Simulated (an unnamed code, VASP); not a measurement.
# Bi (A7 rhombohedral): VASP beside the unnamed code

Aim: how closely do two programs agree when they are given the same cell, functional and k mesh? The cell is taken from a series of runs on this material, whose earlier steps may have relaxed, scaled, displaced or heated it; both programs get it as it stands.

Method: plane waves, with VASP 6.6.1 beside it; B3LYP, in the unnamed code.

## 1. Set-up

It takes space group R-3m (No. 166, trigonal). Conventional cell: a = 4.526 Å, b = 4.526 Å, c = 11.648 Å, α = 90.00°, β = 90.00°, γ = 120.00°. Nearest to Bi lie 3 Bi at 3.08 Å.

As a file:

```
Bi
1.0
     2.26283    1.30645    3.88278
    -2.26283    1.30645    3.88278
     0.00000   -2.61289    3.88278
Bi
2
Direct
  0.76341 0.76341 0.76341
  0.23659 0.23659 0.23659
```

## 2. VASP: single point, B3LYP

A single point takes one fixed geometry, so differences don't come from the geometry; what else differs is listed under the comparison.

Lines of VASP's logs that name or quote its potential files are left out.

The run reads the wave functions of an earlier VASP run, which isn't shown here.

Contents of INCAR:

```
SYSTEM = Bi
PREC = Accurate
ENCUT = 400
EDIFF = 1E-06
NELM = 100
ISMEAR = -1
SIGMA = 0.05
LREAL = .FALSE.
ALGO = Normal
LHFCALC = .TRUE.
AEXX = 0.2
GGA = B3
AGGAX = 0.72
AGGAC = 0.81
ALDAC = 0.19
LASPH = .TRUE.
NBANDS = 21
PRECFOCK = Fast
LORBIT = 11
LWAVE = .FALSE.
LCHARG = .FALSE.
KPAR = 8
ISIF = 2
```

Contents of POSCAR:

```
Bi
1.0
    2.2628294205      1.3064451751      3.8827814405
   -2.2628294205      1.3064451751      3.8827814405
    0.0000000000     -2.6128903502      3.8827814405
Bi
2
Direct
    0.7634059938      0.7634059938      0.7634059938
    0.2365940062      0.2365940062      0.2365940062
```

Contents of KPOINTS:

```
Automatic mesh
0
Gamma
6 6 6
0 0 0
```

Potentials, in the order of the species: Bi_d (PBE family, release 64).

Run with:

```bash
mpirun -np 8 vasp_std
```

Numbers of over 12 decimals in the logs are rounded to 6 here.

The program printed:

```text
[banner, memory and clock lines left out]
running    8 mpi-ranks, on    1 nodes
 distrk:  each k-point on    1 cores,    8 groups
 distr:  one band on    1 cores,    1 groups

 POSCAR found type information on POSCAR Bi
 POSCAR found :  1 types and       2 ions
|                                                                             |
|           W    W    AA    RRRRR   N    N  II  N    N   GGGG   !!!           |
|           W    W   A  A   R    R  NN   N  II  NN   N  G    G  !!!           |
|           W    W  A    A  R    R  N N  N  II  N N  N  G       !!!           |
|           W WW W  AAAAAA  RRRRR   N  N N  II  N  N N  G  GGG   !            |
|           WW  WW  A    A  R   R   N   NN  II  N   NN  G    G                |
|           W    W  A    A  R    R  N    N  II  N    N   GGGG   !!!           |
|                                                                             |
|     For optimal performance we recommend to set                             |
|       NCORE = 2 up to number-of-cores-per-socket                            |
|     NCORE specifies how many cores store one orbital (NPAR=cpu/NCORE).      |
|     This setting can greatly improve the performance of VASP for DFT.       |
|     The default, NCORE=1 might be grossly inefficient on modern             |
|     multi-core architectures or massively parallel machines. Do your        |
|     Unfortunately you need to use the default for GW and RPA                |
|     calculations (for HF NCORE is supported but not extensively tested      |
|     yet).                                                                   |
|                                                                             |

|                                                                             |
|               ----> ADVICE to this user running VASP <----                  |
|                                                                             |
|     You enforced a specific xc type in the INCAR file but a different       |
|     [... a line on the potential file left out ...]
|     I HOPE YOU KNOW WHAT YOU ARE DOING!                                     |
|                                                                             |

 LDA part: xc-table for (Slater(with rela. corr.)+VWN3), standard interpolation
 found WAVECAR, reading the header
 POSCAR, INCAR and KPOINTS ok, starting setup
 FFT: planning ... GRIDC
 FFT: planning ... GRID_SOFT
 FFT: planning ... GRID
 reading WAVECAR
 the WAVECAR file was read successfully
 initial charge from wavefunction
 entering main loop
       N       E                     dE             d eps       ncg     rms          rms(c)
DAV:   1    -0.849668673491E+01   -0.84967E+01   -0.38439E-01  1359   0.394E+00    0.380E-01
DAV:   2    -0.850349011459E+01   -0.68034E-02   -0.27107E-02  1706   0.120E+00    0.267E-01
DAV:   3    -0.850393395791E+01   -0.44384E-03   -0.18982E-03  1735   0.499E-01    0.164E-01
DAV:   4    -0.850464353493E+01   -0.70958E-03   -0.37111E-04  1627   0.220E-01    0.983E-02
DAV:   5    -0.850498166732E+01   -0.33813E-03   -0.13739E-04  1849   0.110E-01    0.590E-02
DAV:   6    -0.850500756527E+01   -0.25898E-04   -0.44954E-05  1810   0.580E-02    0.353E-02
DAV:   7    -0.850500696433E+01    0.60094E-06   -0.15522E-05  1554   0.314E-02    0.213E-02
DAV:   8    -0.850500873006E+01   -0.17657E-05   -0.54356E-06  1278   0.179E-02    0.131E-02
DAV:   9    -0.850501044569E+01   -0.17156E-05   -0.23167E-06  1258   0.107E-02    0.816E-03
DAV:  10    -0.850501151492E+01   -0.10692E-05   -0.75737E-07   978   0.612E-03    0.514E-03
DAV:  11    -0.850501208320E+01   -0.56828E-06   -0.36486E-07   822   0.433E-03
   1 F= -.85050121E+01 E0= -.85047524E+01  d E =-.519289E-03
```

From OUTCAR (step 2):

```text
ion  position               nearest neighbor table
   1  0.763  0.763  0.763-   2 3.08   2 3.08   2 3.08   2 3.45   2 3.45   2 3.45
   2  0.237  0.237  0.237-   1 3.08   1 3.08   1 3.08   1 3.45   1 3.45   1 3.45

  LATTYP: Found a trigonal (rhomboedric) cell.
 ALAT       =     4.6800841549
 COS(alpha) =     0.5324518917

 Subroutine GETGRP returns: Found 12 space group operations
 (whereof 12 operations were pure point group operations)

The static configuration has the point symmetry D_3d.

 Found     32 irreducible k-points:

   k-points           NKPTS =     32   k-points in BZ     NKDIM =    216   number of bands    NBANDS=     21

   dimension x,y,z NGX =    32 NGY =   32 NGZ =   32
   dimension x,y,z NGXF=    64 NGYF=   64 NGZF=   64

   ENCUT  =  400.0 eV  29.40 Ry    5.42 a.u.   7.63  7.63  7.63*2*pi/ulx,y,z

   NELECT =      30.0000    total number of electrons

 k-points in reciprocal lattice and weights: Automatic mesh
   0.00000000  0.00000000  0.00000000       0.005
   0.16666667 -0.00000000 -0.00000000       0.028
   0.33333333 -0.00000000  0.00000000       0.028
   0.50000000 -0.00000000  0.00000000       0.014
   0.16666667  0.16666667 -0.00000000       0.028
   0.33333333  0.16666667  0.00000000       0.056
   0.50000000  0.16666667  0.00000000       0.056
  -0.33333333  0.16666667 -0.00000000       0.056
  -0.16666667  0.16666667  0.00000000       0.028
[...]
-0.33333333  0.50000000  0.33333333       0.028
   0.50000000  0.50000000  0.50000000       0.005

  exchange ACFDT corr.  =         0.00000000  see jH, gK, PRB 81, 115126

 average (electrostatic) potential at core
       1 -99.2477       2 -99.2477

 E-fermi :   6.6552

 k-point     1 :       0.0000    0.0000    0.0000
  band No.  band energies     occupation
    ...
     11      -7.9189      2.00000
     12      -1.4605      2.00000
     13       4.7096      2.00000
     14       4.9971      2.00000
     15       4.9971      2.00000
     16      10.0518      0.00000
     17      10.3919      0.00000
     18      10.3919      0.00000
     19      13.1614      0.00000
     20      13.3101      0.00000
    ...

 k-point     2 :       0.1667   -0.0000   -0.0000
  band No.  band energies     occupation
    ...
     11      -7.6301      2.00000
     12      -2.1731      2.00000
     13       4.8459      2.00000
     14       5.0302      2.00000
     15       5.1617      2.00000
     16       9.2242      0.00000
     17       9.5352      0.00000
     18       9.6612      0.00000
     19      12.6898      0.00000
     20      13.3059      0.00000
    ...

 k-point     3 :       0.3333   -0.0000    0.0000
  band No.  band energies     occupation
    ...
     11      -6.7889      2.00000
     12      -3.7284      2.00000
     13       5.0407      2.00000
     14       5.1639      2.00000
     15       5.6623      2.00000
     16       7.7348      0.00000
     17       8.2622      0.00000
     18       8.4733      0.00000
     19      13.6373      0.00000
     20      14.6638      0.00000
    ...

  Total        1.6560245      1.6560245      1.9538225      0.0000000      0.0000000      0.0000000
  in kB       38.5247766     38.5247766     45.4525750      0.0000000      0.0000000      0.0000000
  external PRESSURE =      40.8340427 kB  Pullay stress =       0.0000000 kB

  energy-cutoff  :      400.00
  volume of cell :       68.87
      direct lattice vectors                 reciprocal lattice vectors
     2.262829421  1.306445175  3.882781441     0.220962303  0.127572645  0.085849111
    -2.262829421  1.306445175  3.882781441    -0.220962303  0.127572645  0.085849111
     0.000000000 -2.612890350  3.882781441     0.000000000 -0.255145290  0.085849111

 POSITION                                       TOTAL-FORCE (eV/Angst)
 -----------------------------------------------------------------------------------
      0.00000      0.00000      8.89242         0.000000      0.000000      0.320869
      0.00000      0.00000      2.75593         0.000000      0.000000     -0.320869
 -----------------------------------------------------------------------------------
    total drift:                               -0.000000     -0.000000      0.000000

  FREE ENERGIE OF THE ION-ELECTRON SYSTEM (eV)
  ---------------------------------------------------
  free  energy   TOTEN  =        -8.5050120832 eV

  energy  without entropy=       -8.5044927940  energy(sigma->0) =       -8.50475244

 total charge
# of ion       s       p       d       tot
------------------------------------------
    1        1.568   1.406   9.918  12.892
    2        1.568   1.406   9.918  12.892
--------------------------------------------------
tot          3.136   2.812  19.835  25.784

[... 3 further parts left out ...]
```

The run ends at a pressure of 4.08 GPa, with forces up to 0.32 eV/Å.

(Continued in part 2 of 2.)

[Lines on the potential files, build, host, timing and source positions are cut from VASP's logs without a mark.]

[Logs are printed without paths, hosts, clocks, repeated set-up lines and the standing remarks that a program may print on its own settings, such as how far it seeks lower states.]

[Hosts, paths, dates, database ids (printed as entryN), source tags and the programs' standing remarks are cut or masked in the printed files.]

[VASP runs that did not converge can be left out without a line of their own.]
